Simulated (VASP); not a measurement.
# Si (Fd-3m) in VASP: single point with r2SCAN0

Aim: the single point of Si with r2SCAN0.

Program: VASP 6.6.1. These are calculated values, not measurements. Logs are shortened: lines on timing, memory, paths and dates and some standing lists are left out, and cuts for length are marked.

**1. The cell of the first run**

The structure is cubic, space group Fd-3m (No. 227). Conventional cell: a = 5.444 Å, b = 5.444 Å, c = 5.444 Å, α = 90.00°, β = 90.00°, γ = 90.00°. Si (site symmetry -43m) has 4 Si at 2.36 Å within 3.1 Å.

**2. Single point, r2SCAN0**

POSCAR

```
Si
1.0
    0.0000000000      2.7219885992      2.7219885992
    2.7219885992      0.0000000000      2.7219885992
    2.7219885992      2.7219885992      0.0000000000
Si
2
Direct
    0.0000000000      0.0000000000      0.0000000000
    0.2500000000      0.2500000000      0.2500000000
```

INCAR.step1

```
PREC = Accurate
ENCUT = 520
EDIFF = 1E-5
ISMEAR = -1
SIGMA = 0.01
LREAL = False
LASPH = True
NELM = 80
ALGO = Normal
ISIF = 2
LWAVE = True
GGA = PE
NBANDS = 11
LUSENCCL = False
```

INCAR.step2

```
PREC = Accurate
ENCUT = 520
EDIFF = 1E-7
ISMEAR = -1
SIGMA = 0.01
LREAL = False
LASPH = True
NELM = 80
ALGO = Normal
ISIF = 2
LWAVE = False
LCHARG = True
METAGGA = R2SCAN
LHFCALC = True
AEXX = 0.25
LMIXTAU = True
PRECFOCK = Normal
LELF = True
LVHAR = True
ISTART = 1
NBANDS = 11
LUSENCCL = False
```

KPOINTS

```
regular mesh
0
Gamma
  6 6 6
```

Potentials or basis: VASP PAW PBE potentials, release 64 (Si).

Command:

```console
$ cat potpaw_PBE.64/Si/POTCAR > POTCAR
$ cp INCAR.step1 INCAR
$ mpirun -np 1 vasp_std > vasp.out
$ cp INCAR.step2 INCAR
$ mpirun -np 1 vasp_std > vasp.out
```

OUTCAR:

```text
PREC = Accurate
   ENCUT = 520
   EDIFF = 1E-7
   ISMEAR = -1
   LREAL = False
   LASPH = True
   NELM = 80
   ISIF = 2
   METAGGA = R2SCAN
   LHFCALC = True
   AEXX = 0.25
   PRECFOCK = Normal
   ISTART = 1

 ion  position               nearest neighbor table
   1  0.000  0.000  0.000-   2 2.36   2 2.36   2 2.36   2 2.36
   2  0.250  0.250  0.250-   1 2.36   1 2.36   1 2.36   1 2.36

  LATTYP: Found a face centered cubic cell.
 ALAT       =     5.4439771984

  Lattice vectors:

 A1 = (   0.0000000000,   2.7219885992,   2.7219885992)
 A2 = (   2.7219885992,   0.0000000000,   2.7219885992)
 A3 = (   2.7219885992,   2.7219885992,   0.0000000000)

Analysis of symmetry for initial positions (statically):
=====================================================================
 Subroutine PRICEL returns:
 Original cell was already a primitive cell.

 Routine SETGRP: Setting up the symmetry group for a
 face centered cubic supercell.

 Subroutine GETGRP returns: Found 48 space group operations
 (whereof 24 operations were pure point group operations)
 out of a pool of 48 trial point group operations.

The static configuration has the point symmetry T_d .
 The point group associated with its full space group is O_h .

Analysis of symmetry for dynamics (positions and initial velocities):
=====================================================================
 Subroutine PRICEL returns:
 Original cell was already a primitive cell.

 Routine SETGRP: Setting up the symmetry group for a
 face centered cubic supercell.

 Subroutine GETGRP returns: Found 48 space group operations
 (whereof 24 operations were pure point group operations)
 out of a pool of 48 trial point group operations.

The dynamic configuration has the point symmetry T_d .
 The point group associated with its full space group is O_h .

 Subroutine INISYM returns: Found 48 space group operations
 (whereof 24 operations are pure point group operations),
 and found     1 'primitive' translations

----------------------------------------------------------------------------------------

                                     Primitive cell

  volume of cell :      40.3356

  direct lattice vectors                    reciprocal lattice vectors
     0.000000000  2.721988599  2.721988599    -0.183689234  0.183689234  0.183689234
     2.721988599  0.000000000  2.721988599     0.183689234 -0.183689234  0.183689234
     2.721988599  2.721988599  0.000000000     0.183689234  0.183689234 -0.183689234

  length of vectors
     3.849473194  3.849473194  3.849473194     0.318159086  0.318159086  0.318159086

  position of ions in fractional coordinates (direct lattice)
     0.000000000  0.000000000  0.000000000
     0.250000000  0.250000000  0.250000000

  ion indices of the primitive-cell ions
   primitive index   ion index
                 1           1
                 2           2

----------------------------------------------------------------------------------------

 KPOINTS: regular mesh

Automatic generation of k-mesh.
 Grid dimensions read from file:
 generate k-points for:    6    6    6

 Generating k-lattice:

  Cartesian coordinates                     Fractional coordinates (reciprocal lattice)
    -0.030614872  0.030614872  0.030614872     0.166666667  0.000000000  0.000000000
     0.030614872 -0.030614872  0.030614872     0.000000000  0.166666667  0.000000000
     0.030614872  0.030614872 -0.030614872     0.000000000  0.000000000  0.166666667

  Length of vectors
     0.053026514  0.053026514  0.053026514

  Shift w.r.t. Gamma in fractional coordinates (k-lattice)
     0.000000000  0.000000000  0.000000000

 Subroutine IBZKPT returns following result:
 ===========================================

 Found     16 irreducible k-points:

 Following reciprocal coordinates:
            Coordinates               Weight
  0.000000  0.000000  0.000000      1.000000
  0.166667  0.000000  0.000000      8.000000
  0.333333  0.000000  0.000000      8.000000
  0.500000  0.000000  0.000000      4.000000
  0.166667  0.166667  0.000000      6.000000
  0.333333  0.166667  0.000000     24.000000
[... 8 lines left out ...]
 -0.333333  0.333333  0.166667     24.000000
 -0.333333  0.500000  0.166667     12.000000
   k-points           NKPTS =     16   k-points in BZ     NKDIM =    216   number of bands    NBANDS=     11
   number of dos      NEDOS =    301   number of ions     NIONS =      2
   total plane-waves  NPLWV =  27000
   dimension x,y,z NGX =    30 NGY =   30 NGZ =   30
   dimension x,y,z NGXF=    60 NGYF=   60 NGZF=   60
   ions per type =               2
   NGX,Y,Z   is equivalent  to a cutoff of  12.96, 12.96, 12.96 a.u.
   NGXF,Y,Z  is equivalent  to a cutoff of  25.91, 25.91, 25.91 a.u.
 SYSTEM =  unknown system
   PREC   = accura    normal or accurate (medium, high low for compatibility)
   ISTART =      1    job   : 0-new  1-cont  2-samecut
   ICHARG =      0    charge: 1-file 2-atom 10-const
   ISPIN  =      1    spin polarized calculation?
   LNONCOLLINEAR =      F non collinear calculations
   LSORBIT =      F    spin-orbit coupling
   LASPH  =      T    aspherical Exc in radial PAW
   ENCUT  =  520.0 eV  38.22 Ry    6.18 a.u.   7.16  7.16  7.16*2*pi/ulx,y,z
   NELM   =     80;   NELMIN=  2; NELMDL=  0     # of ELM steps
   EDIFF  = 0.1E-06   stopping-criterion for ELM
   LREAL  =      F    real-space projection
   EDIFFG = 0.1E-05   stopping-criterion for IOM
   NSW    =      0    number of steps for IOM
   IBRION =     -1    ionic relax: 0-MD 1-quasi-New 2-CG
   NFREE  =      0    steps in history (QN), initial steepest desc. (CG)
   ISIF   =      2    stress and relaxation
   ISYM   =      3    0-nonsym 1-usesym 2-fastsym
   POTIM  = 0.5000    time-step for ionic-motion
   TEBEG  =    0.0;   TEEND  =   0.0 temperature during run
   PSTRESS=    0.0 pullay stress
   NELECT =       8.0000    total number of electrons
   NUPDOWN=      -1.0000    fix difference up-down
   EMIN   =  10.00;   EMAX   =-10.00  energy-range for DOS
   EFERMI =   0.00;   METHOD = LEGACY
   ISMEAR =    -1;   SIGMA  =   0.01  broadening in eV -4-tet -1-fermi 0-gaus
   EFERMI_NEDOS =   21; number of points for ismear=-14 and -15
   IALGO  =     38    algorithm
   IMIX   =      1    mixing-type and parameters
     AMIX     =   0.40;   BMIX     =  1.00
     AMIX_MAG =   1.60;   BMIX_MAG =  1.00
  volume/ion in A,a.u.               =      20.17       136.10
  Fermi-wavevector in a.u.,A,eV,Ry     =   0.954718  1.804156 12.401531  0.911487
  Thomas-Fermi vector in A             =   2.083490
   LORBIT       =      0    0 simple, 1 ext, 2 COOP (PROOUT), +10 PAW based schemes
   METAGGA = R2SCAN    functional components
   LHFCALC =     T    Hartree Fock is set to
   PRECFOCK=normal    Normal, Fast or Accurate (Low or Medium for compatibility)
   ENCUT4O =  -1.0   cutoff for four orbital integrals eV
   NKREDX  =     1    reduce k-point grid by
   NKREDY  =     1    reduce k-point grid by
   NKREDZ  =     1    reduce k-point grid by
   AEXX    =    0.2500 exact exchange contribution
   HFSCREEN=    0.0000 screening length (either q_TF or 0.3 A-1)
   HFSCREENC=   0.0000 screening length for correlation (either q_TF or 0.3 A-1)
   ENCUTFOCK=  -1.0 apply spherical cutoff to Coloumb kernel
   IVDW    =     0    specifies the selected vdW correction
   LEPSILON=     F    determine dielectric tensor
   LRPA    =     F    only Hartree local field effects (RPA)
 non-spin polarized calculation
  energy-cutoff  :      520.00
  volume of cell :       40.34
 maximum number of plane-waves:      1106
 NGX is ok and might be reduce to    30
  NGX = 24; NGY = 24; NGZ = 24

 number of electron       8.0000001 magnetization

 Free energy of the ion-electron system (eV)
  ---------------------------------------------------
  ext. energy  EPLUGINS =         0.00000000
  ---------------------------------------------------
  free energy    TOTEN  =       -18.56097921 eV

  energy without entropy =      -18.56097921  energy(sigma->0) =      -18.56097921

 E-fermi :   5.3305     XC(G=0):  -7.6760

 val. band max:        5.0400649744   @ k =   0.0000   0.0000   0.0000
 cond. band min:       7.1182828365   @ k =   0.3333   0.3333   0.0000
 fundamental gap:      2.0782178620
 Fermi energy:         5.3305150220

 k-point     1 :       0.0000    0.0000    0.0000
  band No.  band energies     occupation
      1      -8.6470      2.00000
      2       5.0401      2.00000
      3       5.0401      2.00000
      4       5.0401      2.00000
      5       9.1175      0.00000
      6       9.1175      0.00000
      7       9.1175      0.00000
      8      10.2609      0.00000
      9      14.7752      0.00000
     10      14.7752      0.00000
     11      14.9411      0.00000

 k-point     2 :       0.1667    0.0000    0.0000
  band No.  band energies     occupation
      1      -8.2373      2.00000
      2       2.3888      2.00000
      3       4.5425      2.00000
      4       4.5425      2.00000
      5       8.9591      0.00000
      6       9.8403      0.00000
      7       9.8403      0.00000
      8      12.4376      0.00000
      9      14.0733      0.00000
     10      14.0733      0.00000
     11      16.1587      0.00000

 k-point     3 :       0.3333    0.0000    0.0000
  band No.  band energies     occupation
      1      -7.0827      2.00000
      2      -1.0414      2.00000
      3       3.8970      2.00000
      4       3.8970      2.00000
      5       8.3399      0.00000
      6      10.1822      0.00000
      7      10.1822      0.00000
      8      14.9261      0.00000
      9      15.0925      0.00000
     10      15.0925      0.00000
     11      16.3012      0.00000
[... 155 lines left out ...]
 k-point    15 :      -0.3333    0.3333    0.1667
  band No.  band energies     occupation
      1      -4.9145      2.00000
      2      -2.7891      2.00000
      3       0.5066      2.00000
      4       1.9284      2.00000
      5       9.9797      0.00000
      6      10.2798      0.00000
      7      13.0471      0.00000
      8      13.5833      0.00000
      9      14.7086      0.00000
     10      18.5533      0.00000
     11      19.4396      0.00000

 k-point    16 :      -0.3333    0.5000    0.1667
  band No.  band energies     occupation
      1      -3.7760      2.00000
      2      -3.7760      2.00000
      3       0.9206      2.00000
      4       0.9206      2.00000
      5       9.3428      0.00000
      6       9.3428      0.00000
      7      13.8268      0.00000
      8      13.8268      0.00000
      9      18.0243      0.00000
     10      18.0243      0.00000
     11      20.5179      0.00000

------------------------ aborting loop because EDIFF is reached ----------------------------------------

  FORCE on cell =-STRESS in cart. coord.  units (eV):
  Direction    XX          YY          ZZ          XY          YZ          ZX
  --------------------------------------------------------------------------------------
  -------------------------------------------------------------------------------------
  Total       -0.3575772     -0.3575772     -0.3575772     -0.0000000     -0.0000000      0.0000000
  in kB      -14.2033735    -14.2033735    -14.2033735     -0.0000000     -0.0000000      0.0000000
  external PRESSURE =     -14.2033735 kB  Pullay stress =       0.0000000 kB

 VOLUME and BASIS-vectors are now :
 -----------------------------------------------------------------------------
  energy-cutoff  :      520.00
  volume of cell :       40.34
      direct lattice vectors                 reciprocal lattice vectors
     0.000000000  2.721988599  2.721988599    -0.183689234  0.183689234  0.183689234
     2.721988599  0.000000000  2.721988599     0.183689234 -0.183689234  0.183689234
     2.721988599  2.721988599  0.000000000     0.183689234  0.183689234 -0.183689234

 POSITION                                       TOTAL-FORCE (eV/Angst)
 -----------------------------------------------------------------------------------
      0.00000      0.00000      0.00000        -0.000000     -0.000000     -0.000000
      1.36099      1.36099      1.36099         0.000000      0.000000      0.000000
 -----------------------------------------------------------------------------------
    total drift:                                0.000000      0.000000      0.000000

  FREE ENERGIE OF THE ION-ELECTRON SYSTEM (eV)
  ---------------------------------------------------
  free  energy   TOTEN  =       -18.5609792124 eV

  energy  without entropy=      -18.5609792124  energy(sigma->0) =      -18.56097921
```

It took 37 min on 1 × NVIDIA H100 80GB with 1 thread of AMD EPYC 7R13 (Zen 3), shared host; peak memory 1.3 GiB.

Results:

- Free energy: -18.5610 eV
- Pressure: -1.4 GPa
- Band gap on the k mesh: 2.08 eV (least direct gap 4.08 eV)

Caveat: the PAW data sets were made with another functional, which shifts forces and pressure a little. A k mesh can miss the band edges.
